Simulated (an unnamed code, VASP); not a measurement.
## Cross-check of AlN between VASP and the unnamed code

Aim: how closely do two programs agree when they are given the same cell, functional and k mesh? The structure shown is the end of the unnamed-code relaxation below.

Main program and level: unnamed code; plane waves, with VASP 6.6.1 beside it; PBE.

**1. The structure**

It takes space group I-4m2 (No. 119, tetragonal). Conventional cell: a = 3.082 Å, b = 3.082 Å, c = 4.448 Å, α = 90.00°, β = 90.00°, γ = 90.00°. Nearest to N lie 4 Al at 1.90 Å. Nearest to Al lie 4 N at 1.90 Å. Farther neighbours and most contacts between anions are not listed.

Coordinates:

```cif
data_structure
_symmetry_space_group_name_H-M 'I-4m2'
_symmetry_Int_Tables_number 119
_cell_length_a 3.0819
_cell_length_b 3.0819
_cell_length_c 4.4479
_cell_angle_alpha 90.000
_cell_angle_beta 90.000
_cell_angle_gamma 90.000
_cell_volume 42.25
loop_
_atom_site_label
_atom_site_type_symbol
_atom_site_symmetry_multiplicity
_atom_site_Wyckoff_symbol
_atom_site_fract_x
_atom_site_fract_y
_atom_site_fract_z
_atom_site_occupancy
N1 N 2 d 0.50000 0.00000 0.25000 1
Al1 Al 2 a 0.00000 0.00000 0.00000 1
```

**2. The unnamed code: relaxation, PBE**

The unnamed code runs on its PAW soft_1 files.

This run makes the geometry at which the two programs are then compared.

input.yaml

```yaml
crystal:
  lattice:
    - [0.0, 2.1792456429, 2.2012582252]
    - [2.1792456429, 0.0, 2.2012582252]
    - [2.1792456429, 2.1792456429, 0.0]
  atoms:
    - { symbol: "N", position: [0.25, 0.25, 0.25] }
    - { symbol: Al, position: [0.0, 0.0, 0.0] }
  conventional_axes: [[-1, 1, 1], [1, -1, 1], [1, 1, -1]]
kpoints:
  mp_grid: { grid: [12, 12, 12] }
hamiltonian:
  xc: pbe
  pseudopotentials: { kind: paw, paw: { folder: soft_1 } }
scf:
  occupations: { method: fixed }
output:
  forces: true
  stress: true
  eigenvalues: true
relax:
  adjacent_minimum: "off"
  f_tol: 0.001
  max_steps: 60
  cell: { stress_tol: 0.01, fix: [a, b, gamma] }
```

On the command line:

```console
dft run input.yaml --threads 4 --pin off --max-ram 10240MiB --backend cpu --events-out ev --progress --plain --runs-dir out
```

Numbers of over 12 decimals in the logs are rounded to 6 here.

Log:

```text
Engine: dft, aarch64-unknown-linux-gnu
Pseudopotentials: kind: paw
Pseudopotential: N, paw, valence charge 5, recommended cutoff 420 eV (normal), soft_1/N.paw
Pseudopotential: Al, paw, valence charge 3, recommended cutoff 420 eV (normal), soft_1/Al.paw
Functional definition: PBE
  parameter kappa = 0.804
  parameter beta = 0.066725
  exchange = pbe_x(kappa = kappa, mu = beta*pi^2/3)
  correlation = pbe_c(beta = beta)
Crystal: 2 atoms, lattice volume = 20.908 Å³
Basis set: ecut = 420 eV, 411 PW (Γ), exchange–correlation on 48×48×48 points (8 copies of the dense FFT grid, shifted against one another)
Bands: 8, of which v1, the nominal top of the filled ones, is band 4 counted from 1 (3 counted from 0)
Symmetry: 8 space group operations
Space group: I-4m2 (ITA 119), of the structure as read, at distance tolerance 2.8e-5 Å
k-points: 163 of 1728 (time reversal used)
Non-local potential: N, projectors of the file, l = 0: 2, l = 1: 2, l = 2: 1
Non-local potential: Al, projectors of the file, l = 0: 2, l = 1: 2, l = 2: 1
PAW form: soft (Blöchl's): semilocal exchange-correlation on the pseudo side does not see the compensation charge
PAW one-centre angular grid: N, 110 points (default); XC on 64 Gauss nodes
PAW one-centre angular grid: Al, 110 points (default); XC on 64 Gauss nodes
Initial density: superposition of atomic densities (chi_scale 0.1, normalization cell, long waves kept (reshape's long-wave potential 0.00 eV rms))
Initial wavefunctions: pseudopotential atomic-orbital guess
Functional: x = pbe(κ = 0.804, μ = 0.219515), c = pbe(β = 0.066725)
SCF iter   1: F=—  HF=-925.652664 eV  |F-HF|=—  |Δ(HF+E_count)|=         —  Δρ=1.39e-1  dr2=4.91e0  ethr=3.10e-3  ⟨swp⟩=4.0  Hψ=8424  notcnv=0  defer=27
preconditioner: auto → none  [insulator: Δε(μ)=5.412 eV  Ē_g=16.526 eV  n_scr=0 (ndim 8)  ℏωp=23.0 eV  f_vac=0.000  ε∞_Penn≈2.9]
SCF iter   2: F=—  HF=-924.430735 eV  |F-HF|=—  |Δ(HF+E_count)|=    1.22e0  Δρ=7.77e-2  dr2=7.60e-1  ethr=3.10e-3  ⟨swp⟩=2.7  Hψ=4071  notcnv=0  defer=245
SCF iter   3: F=—  HF=-924.217958 eV  |F-HF|=—  |Δ(HF+E_count)|=   2.13e-1  Δρ=2.33e-2  dr2=5.72e-2  ethr=3.10e-3  ⟨swp⟩=2.3  Hψ=2815  notcnv=0  defer=271
SCF iter   4: F=—  HF=-924.211002 eV  |F-HF|=—  |Δ(HF+E_count)|=   6.96e-3  Δρ=1.32e-3  dr2=1.71e-4  ethr=7.15e-4  ⟨swp⟩=2.0  Hψ=1856  notcnv=0  defer=324
SCF iter   5: F=—  HF=-924.210948 eV  |F-HF|=—  |Δ(HF+E_count)|=   5.38e-5  Δρ=4.00e-4  dr2=8.44e-6  ethr=2.13e-6  ⟨swp⟩=2.7  Hψ=2063  notcnv=0  defer=324
SCF iter   6: F=—  HF=-924.210924 eV  |F-HF|=—  |Δ(HF+E_count)|=   2.40e-5  Δρ=2.93e-5  dr2=1.08e-7  ethr=1.06e-7  ⟨swp⟩=2.0  Hψ=1944  notcnv=0  defer=15
SCF iter   7: F=-924.210924 eV  HF=-924.210924 eV  |F-HF|=3.28e-9  |Δ(HF+E_count)|=   7.03e-8  Δρ=4.16e-6  dr2=2.14e-9  ethr=1.25e-9  ⟨swp⟩=6.0  Hψ=6856  notcnv=0
SCF 1 converged in 7 iterations: F = -924.210924 eV  dr2 = 2.14e-9
  greatest PAW one-centre occupation: 0.790 electrons in one spin orbital (limit 2), on the N atom at site 0 (counted from 0), in its partial waves of l = 0
relax step   1: F+E_penalty+E_count = -924.21092441 eV  Δ(F+E_penalty+E_count) = +0.000e0 eV  max|allowed force component| = 1.527e-16 eV/Å  Δτ_max = 0.0000 Å  P = +4.030 GPa  Ω = 20.908 Å³  fix = [a, b, gamma]  reactions: a +4.482, b +4.482 GPa  (7 SCF iters, dr2 threshold 1.00e-7 eV, accepted)
[...]
relax step   2: F+E_penalty+E_count = -924.21236320 eV  Δ(F+E_penalty+E_count) = -1.439e-3 eV  max|allowed force component| = 1.318e-16 eV/Å  Δτ_max = 0.0000 Å  P = +2.872 GPa  Ω = 21.022 Å³  energy of the carried Pulay correction = -1.875e-4 eV  fix = [a, b, gamma]  reactions: a +3.593, b +3.593 GPa  (4 SCF iters, dr2 threshold 2.00e-7 eV, accepted)
[...]
relax step   3: F+E_penalty+E_count = -924.21263827 eV  Δ(F+E_penalty+E_count) = -2.751e-4 eV  max|allowed force component| = 1.180e-16 eV/Å  Δτ_max = 0.0000 Å  P = +1.915 GPa  Ω = 21.119 Å³  energy of the carried Pulay correction = -3.449e-4 eV  fix = [a, b, gamma]  reactions: a +2.870, b +2.870 GPa  (4 SCF iters, dr2 threshold 2.00e-7 eV, accepted)
[...]
relax step   4: F+E_penalty+E_count = -924.21303380 eV  Δ(F+E_penalty+E_count) = -3.955e-4 eV  max|allowed force component| = 1.249e-16 eV/Å  Δτ_max = 0.0000 Å  P = +1.951 GPa  Ω = 21.119 Å³  fix = [a, b, gamma]  reactions: a +2.892, b +2.892 GPa  stress off target by 7.00e-2 GPa on what of the cell is left free  SCF on the basis re-selected at this cell (its energy is not comparable with the rows above)  (6 SCF iters)
[...]
relax step   5: F+E_penalty+E_count = -924.21302718 eV  Δ(F+E_penalty+E_count) = +6.621e-6 eV  max|allowed force component| = 1.128e-16 eV/Å  Δτ_max = 0.0000 Å  P = +1.906 GPa  Ω = 21.124 Å³  energy of the carried Pulay correction = -7.666e-6 eV  fix = [a, b, gamma]  reactions: a +2.858, b +2.858 GPa  (3 SCF iters, dr2 threshold 1.23e-8 eV, accepted)
[...]
relax step   6: F+E_penalty+E_count = -924.21303352 eV  Δ(F+E_penalty+E_count) = -6.342e-6 eV  max|allowed force component| = 1.006e-16 eV/Å  Δτ_max = 0.0000 Å  P = +1.906 GPa  Ω = 21.124 Å³  fix = [a, b, gamma]  reactions: a +2.858, b +2.858 GPa  stress off target by 1.66e-3 GPa on what of the cell is left free  SCF on the basis re-selected at this cell (its energy is not comparable with the rows above)  (6 SCF iters)
basis re-selected at this cell: Δ(F+E_penalty+E_count) = -6.342e-6 eV, ΔP = -0.000 GPa vs the last step (what re-selecting the basis moved, of the pressure what is left beyond the Pulay correction that the steps carried, after the strain that the cell walked since its last selection, with what the two solves' SCF thresholds leave and, on support functions, any second-order correction that the steps lacked; it is no m [...]
SCF converged after 6 iterations
Free energy (F): -924.213034 eV
Harris-Foulkes:  -924.213034 eV  (|F-HF|=1.14e-13)
Internal energy: -924.213034 eV  (E = F + TS)
E sigma→0 (E₀):  -924.213034 eV
Fermi energy:    6.851730 eV
--- Per-component energies (eV) ---
  E_band       = 14.401620
  E_kinetic    = 156.126198
  E_local      = -210.386131  (includes V_loc(G=0)·N_el)
  E_nonlocal   = 44.547432
  E_hartree    = 77.461305
  E_xc         = -98.888502
  E_vxc        = -106.772885  (∫ρ·V_xc dr)
  E_paw        = -597.813651  (= ΣΔE_a)
  E_vpaw       = -24.036454  (= ΣTr[D̂ρ^β])
  E_aug_tail   = 0.000851  (compensation charges beyond the density's cutoff)
  E_ewald      = -295.260535
  E_smearing   = -0.000000  (= −TS)
  E_closure    = 0.000000  (closes the sum)
  Σ components = -924.213034   (vs F -924.213034, Δ=0.00e0)
--- Forces (eV/Å), atoms counted from 1 ---
  atom   1  N      0.00000000     0.00000000    -0.00000000
  atom   2  Al    -0.00000000    -0.00000000     0.00000000
  max |Σ_I F_I| component: 1.11e-16 eV/Å
--- Stress (GPa, compression-positive) ---
        2.857738       0.000000      -0.000000
       -0.000000       2.857738       0.000000
       -0.000000       0.000000       0.001662
  P = ⅓ Tr σ = 1.9057 GPa (19.057 kbar)
--- Band table (eV; the first three rows and the last of 163) ---
  k-point 0: bands = ["-8.0634", "6.7633", "6.8510", "6.8510", "10.8853", "19.2587", "19.2587", "19.2790"]
  k-point 1: bands = ["-7.9633", "6.2299", "6.7545", "6.8192", "11.3756", "18.9767", "19.3664", "19.3681"]
  k-point 2: bands = ["-7.6734", "4.9777", "6.6464", "6.7353", "12.3157", "18.3347", "19.3707", "19.4901"]
  k-point 162: bands = ["-5.4989", "1.8407", "5.1807", "5.1807", "10.2026", "15.5640", "20.3590", "22.4810"]
--- Relaxed structure (4 steps of the walk, 4 accepted, 2 SCFs on fresh bases) ---
  F+E_penalty+E_count = -924.21303352 eV   max|allowed force component| = 1.006e-16 eV/Å   (the final SCF, on the basis selected at the relaxed cell)
  cell:  # Å, volume = 21.1237 Å³
    - [0.0, 2.1792456429, 2.223962]
    - [2.1792456429, 0, 2.223962]
    - [2.1792456429, 2.1792456429, 0]
  atoms:
    - { symbol: N, position: [0.25, 0.25, 0.250000] }
    - { symbol: Al, position: [0, 0, 0] }
```

Wall time 4.3 s (4 threads of Arm Neoverse V2, shared host); peak memory 0.37 GiB.

Reading the cycles: dr2 is the Hartree energy of the density residual (eV), the measure of convergence; HF is the Harris–Foulkes estimate of the energy, which meets the free energy F at convergence.

**3. VASP: single point, PBE, pair 1**

The same cell, functional and mesh now go to VASP, with its own data sets.

Lines of VASP's logs that name or quote its potential files are left out.

INCAR

```
SYSTEM = AlN
PREC = Accurate
ENCUT = 600
EDIFF = 1E-06
NELM = 120
ISMEAR = 0
SIGMA = 0.01
LREAL = .FALSE.
ALGO = Normal
GGA = PE
NBANDS = 10
LORBIT = 11
LWAVE = .FALSE.
LCHARG = .FALSE.
ISIF = 2
LASPH = .TRUE.
GGA_COMPAT = .FALSE.
EFERMI = MIDGAP
```

POSCAR

```
AlN
1.0
    0.0000000000      2.1792456429      2.2239617781
    2.1792456429      0.0000000000      2.2239617781
    2.1792456429      2.1792456429      0.0000000000
N Al
1 1
Direct
    0.2500000000      0.2500000000      0.2500000000
    0.0000000000      0.0000000000      1.0000000000
```

KPOINTS

```
Automatic mesh
0
Gamma
12 12 12
0 0 0
```

PAW data sets: N and Al (PBE family, release 64).

On the command line:

```console
mpirun -np 1 vasp_std
```

Log:

```text
[banner, memory and clock lines left out]
running    1 mpi-ranks, on    1 nodes
 distrk:  each k-point on    1 cores,    1 groups
 distr:  one band on    1 cores,    1 groups

 POSCAR found type information on POSCAR N Al
 POSCAR found :  2 types and       2 ions
 LDA part: xc-table for (Slater+PW92), standard interpolation
 POSCAR, INCAR and KPOINTS ok, starting setup
 FFT: planning ... GRIDC
 FFT: planning ... GRID_SOFT
 FFT: planning ... GRID
 WAVECAR not read
 entering main loop
       N       E                     dE             d eps       ncg     rms          rms(c)
DAV:   1     0.148076703357E+02    0.14808E+02   -0.42757E+03  3300   0.757E+02
DAV:   2    -0.160688259349E+02   -0.30876E+02   -0.29550E+02  3914   0.160E+02
DAV:   3    -0.171938653203E+02   -0.11250E+01   -0.11232E+01  3868   0.306E+01
DAV:   4    -0.171995550878E+02   -0.56898E-02   -0.56894E-02  3690   0.226E+00
DAV:   5    -0.171996233729E+02   -0.68285E-04   -0.68284E-04  3792   0.244E-01    0.855E+00
DAV:   6    -0.148564635731E+02    0.23432E+01   -0.12394E+01  3948   0.199E+01    0.283E+00
DAV:   7    -0.148516312594E+02    0.48323E-02   -0.14179E-01  3544   0.321E+00    0.200E+00
DAV:   8    -0.148462379123E+02    0.53933E-02   -0.25038E-02  3430   0.179E+00    0.522E-01
DAV:   9    -0.148452497817E+02    0.98813E-03   -0.25526E-03  3744   0.354E-01    0.223E-01
DAV:  10    -0.148453111601E+02   -0.61378E-04   -0.47176E-04  3608   0.150E-01    0.228E-02
DAV:  11    -0.148453146046E+02   -0.34445E-05   -0.21101E-05  3712   0.321E-02    0.136E-02
DAV:  12    -0.148453146907E+02   -0.86095E-07   -0.70040E-07  1944   0.758E-03
   1 F= -.14845315E+02 E0= -.14845315E+02  d E =0.000000E+00
```

From OUTCAR (step 3):

```text
ion  position               nearest neighbor table
   1  0.250  0.250  0.250-   2 1.90   2 1.90   2 1.90   2 1.90
   2  0.000  0.000  0.000-   1 1.90   1 1.90   1 1.90   1 1.90

  LATTYP: Found a body centered tetragonal cell.
 ALAT       =     3.0819187439
 C/A-ratio  =     1.4432319363

 Subroutine GETGRP returns: Found  8 space group operations
 (whereof  8 operations were pure point group operations)

The static configuration has the point symmetry D_2d.

 Found    163 irreducible k-points:

   k-points           NKPTS =    163   k-points in BZ     NKDIM =    163   number of bands    NBANDS=     10

   dimension x,y,z NGX =    28 NGY =   28 NGZ =   28
   dimension x,y,z NGXF=    56 NGYF=   56 NGZF=   56

   ENCUT  =  600.0 eV  44.10 Ry    6.64 a.u.   6.22  6.22  6.16*2*pi/ulx,y,z

   NELECT =       8.0000    total number of electrons

 k-points in reciprocal lattice and weights: Automatic mesh
   0.00000000  0.00000000  0.00000000       0.001
   0.08333333 -0.00000000  0.00000000       0.005
   0.16666667  0.00000000  0.00000000       0.005
   0.25000000  0.00000000  0.00000000       0.005
   0.33333333  0.00000000  0.00000000       0.005
   0.41666667 -0.00000000  0.00000000       0.005
   0.50000000  0.00000000  0.00000000       0.002
   0.08333333  0.08333333  0.00000000       0.001
   0.16666667  0.08333333  0.00000000       0.005
[...]
-0.33333333  0.16666667  0.50000000       0.002
  -0.25000000  0.25000000  0.50000000       0.001

 average (electrostatic) potential at core
       1 -60.0817       2 -71.8100

 E-fermi :   7.4978

 k-point     1 :       0.0000    0.0000    0.0000
  band No.  band energies     occupation
      1      -9.0607      2.00000
      2       5.7835      2.00000
      3       5.8716      2.00000
      4       5.8716      2.00000
      5       9.9142      0.00000
      6      18.2597      0.00000
      7      18.2597      0.00000
      8      18.2816      0.00000
      9      23.0664      0.00000
    ...

 k-point     2 :       0.0833   -0.0000    0.0000
  band No.  band energies     occupation
      1      -8.9602      2.00000
      2       5.2500      2.00000
      3       5.7745      2.00000
      4       5.8395      2.00000
      5      10.4031      0.00000
      6      17.9786      0.00000
      7      18.3696      0.00000
      8      18.3701      0.00000
      9      22.0990      0.00000
    ...

 k-point     3 :       0.1667    0.0000    0.0000
  band No.  band energies     occupation
      1      -8.6695      2.00000
      2       3.9959      2.00000
      3       5.6656      2.00000
      4       5.7548      2.00000
      5      11.3403      0.00000
      6      17.3388      0.00000
      7      18.3805      0.00000
      8      18.4972      0.00000
      9      21.4517      0.00000
    ...

  Total        0.3356546      0.3356546     -0.0426989      0.0000000     -0.0000000      0.0000000
  in kB       25.4585387     25.4585387     -3.2386056      0.0000000     -0.0000000      0.0000000
  external PRESSURE =      15.8928239 kB  Pullay stress =       0.0000000 kB

  energy-cutoff  :      600.00
  volume of cell :       21.12
      direct lattice vectors                 reciprocal lattice vectors
     0.000000000  2.179245643  2.223961778    -0.229437192  0.229437192  0.224824008
     2.179245643  0.000000000  2.223961778     0.229437192 -0.229437192  0.224824008
     2.179245643  2.179245643  0.000000000     0.229437192  0.229437192 -0.224824008

 POSITION                                       TOTAL-FORCE (eV/Angst)
 -----------------------------------------------------------------------------------
      1.08962      1.08962      1.11198         0.000000      0.000000     -0.000000
      0.00000      0.00000      0.00000        -0.000000     -0.000000      0.000000
 -----------------------------------------------------------------------------------
    total drift:                               -0.000000     -0.000000      0.000000

  FREE ENERGIE OF THE ION-ELECTRON SYSTEM (eV)
  ---------------------------------------------------
  free  energy   TOTEN  =       -14.8453146907 eV

  energy  without entropy=      -14.8453146907  energy(sigma->0) =      -14.84531469

 total charge
# of ion       s       p       d       tot
------------------------------------------
    1        1.220   2.619   0.000   3.839
    2        0.368   0.439   0.000   0.807
--------------------------------------------------
tot          1.588   3.058   0.000   4.647

[... 3 further parts left out ...]
```

The run ends at a pressure of 1.59 GPa.

**4. Comparison**

Known differences besides the potentials themselves: fixed occupations in the unnamed code, narrow Gaussian smearing in VASP; the cutoff is 420 eV in the unnamed code and 600 eV in VASP; the unnamed code's pressure holds a Pulay correction, VASP's none. Total energies have different zeros and are not compared.

The two programs side by side:

```csv
quantity,unnamed code,VASP,difference
pressure (GPa),1.91,1.59,+0.32
gap on the k mesh (eV),3.258,3.252,+0.006
```

A gap on the mesh is an upper bound, since the band edges may lie between its points.

**5. The unnamed code: relaxation, PBE**

This run makes the geometry at which the two programs are then compared. The cell compared in this pair holds 20.90 Å³, against 21.12 Å³ for the pair before.

The structure compared here is the end of the unnamed-code relaxation.

input.yaml, as its differences from that of step 2:

```diff
@@ -2,5 +2,5 @@
   lattice:
-    - [0.0, 2.1792456429, 2.2012582252]
-    - [2.1792456429, 0.0, 2.2012582252]
-    - [2.1792456429, 2.1792456429, 0.0]
+    - [0.0, 2.1572330606, 2.2239617781]
+    - [2.1572330606, 0.0, 2.2239617781]
+    - [2.1572330606, 2.1572330606, 0.0]
   atoms:
```

On the command line:

```console
dft run input.yaml --threads 4 --pin off --max-ram 10240MiB --backend cpu --events-out ev --progress --plain --runs-dir out
```

Log:

```text
[...]
Crystal: 2 atoms, lattice volume = 20.699 Å³
Basis set: ecut = 420 eV, 403 PW (Γ), exchange–correlation on 48×48×48 points (8 copies of the dense FFT grid, shifted against one another)
Bands: 8, of which v1, the nominal top of the filled ones, is band 4 counted from 1 (3 counted from 0)
Symmetry: 8 space group operations
[...]
k-points: 163 of 1728 (time reversal used)
[...]
P = ⅓ Tr σ = 3.9856 GPa (39.856 kbar)
--- Band table (eV; the first three rows and the last of 163) ---
[...]
--- Relaxed structure (4 steps of the walk, 4 accepted, 2 SCFs on fresh bases) ---
[...]
cell:  # Å, volume = 20.9006 Å³
    - [0, 2.1572330606, 2.245614]
    - [2.1572330606, 0, 2.245614]
    - [2.1572330606, 2.1572330606, 0]
  atoms:
    - { symbol: N, position: [0.25, 0.25, 0.25] }
    - { symbol: Al, position: [0, 0, 0] }
[key lines of the parts left out:]
SCF converged after 6 iterations
Free energy (F): -924.201306 eV
Fermi energy:    7.008093 eV
```

Run time: 4.3 s. Hardware: 4 threads of Arm Neoverse V2, shared host; peak memory 0.36 GiB.

**6. VASP: single point, PBE, pair 2**

The same cell, functional and mesh now go to VASP, with its own data sets.

INCAR is that of step 3.

POSCAR

```
AlN
1.0
    0.0000000000      2.1572330606      2.2456136774
    2.1572330606      0.0000000000      2.2456136774
    2.1572330606      2.1572330606      0.0000000000
N Al
1 1
Direct
    0.2500000000      0.2500000000      0.2500000000
    0.0000000000      0.0000000000      0.0000000000
```

KPOINTS is that of step 3.

On the command line:

```console
mpirun -np 1 vasp_std
```

Log:

```text
[... set-up lines as in an earlier step ...]
 entering main loop
       N       E                     dE             d eps       ncg     rms          rms(c)
DAV:   1     0.146688607509E+02    0.14669E+02   -0.42536E+03  3300   0.758E+02
DAV:   2    -0.161022833036E+02   -0.30771E+02   -0.29499E+02  3982   0.160E+02
DAV:   3    -0.172006728289E+02   -0.10984E+01   -0.10965E+01  3874   0.301E+01
DAV:   4    -0.172064050015E+02   -0.57322E-02   -0.57318E-02  3684   0.225E+00
[...]
DAV:  10    -0.148337123011E+02   -0.60685E-04   -0.45716E-04  3580   0.148E-01    0.225E-02
DAV:  11    -0.148337158329E+02   -0.35318E-05   -0.20939E-05  3710   0.321E-02    0.132E-02
DAV:  12    -0.148337159380E+02   -0.10511E-06   -0.64285E-07  1986   0.728E-03
   1 F= -.14833716E+02 E0= -.14833716E+02  d E =0.000000E+00
```

(Part 1 of 2 ends here.)

[Lines on the potential files, build, host, timing and source positions are cut from VASP's logs without a mark.]

[Logs are printed without paths, hosts, clocks, repeated set-up lines and the standing remarks that a program may print on its own settings, such as how far it seeks lower states.]

[Hosts, paths, dates, database ids (printed as entryN), source tags and the programs' standing remarks are cut or masked in the printed files.]

[VASP runs that did not converge can be left out without a line of their own.]
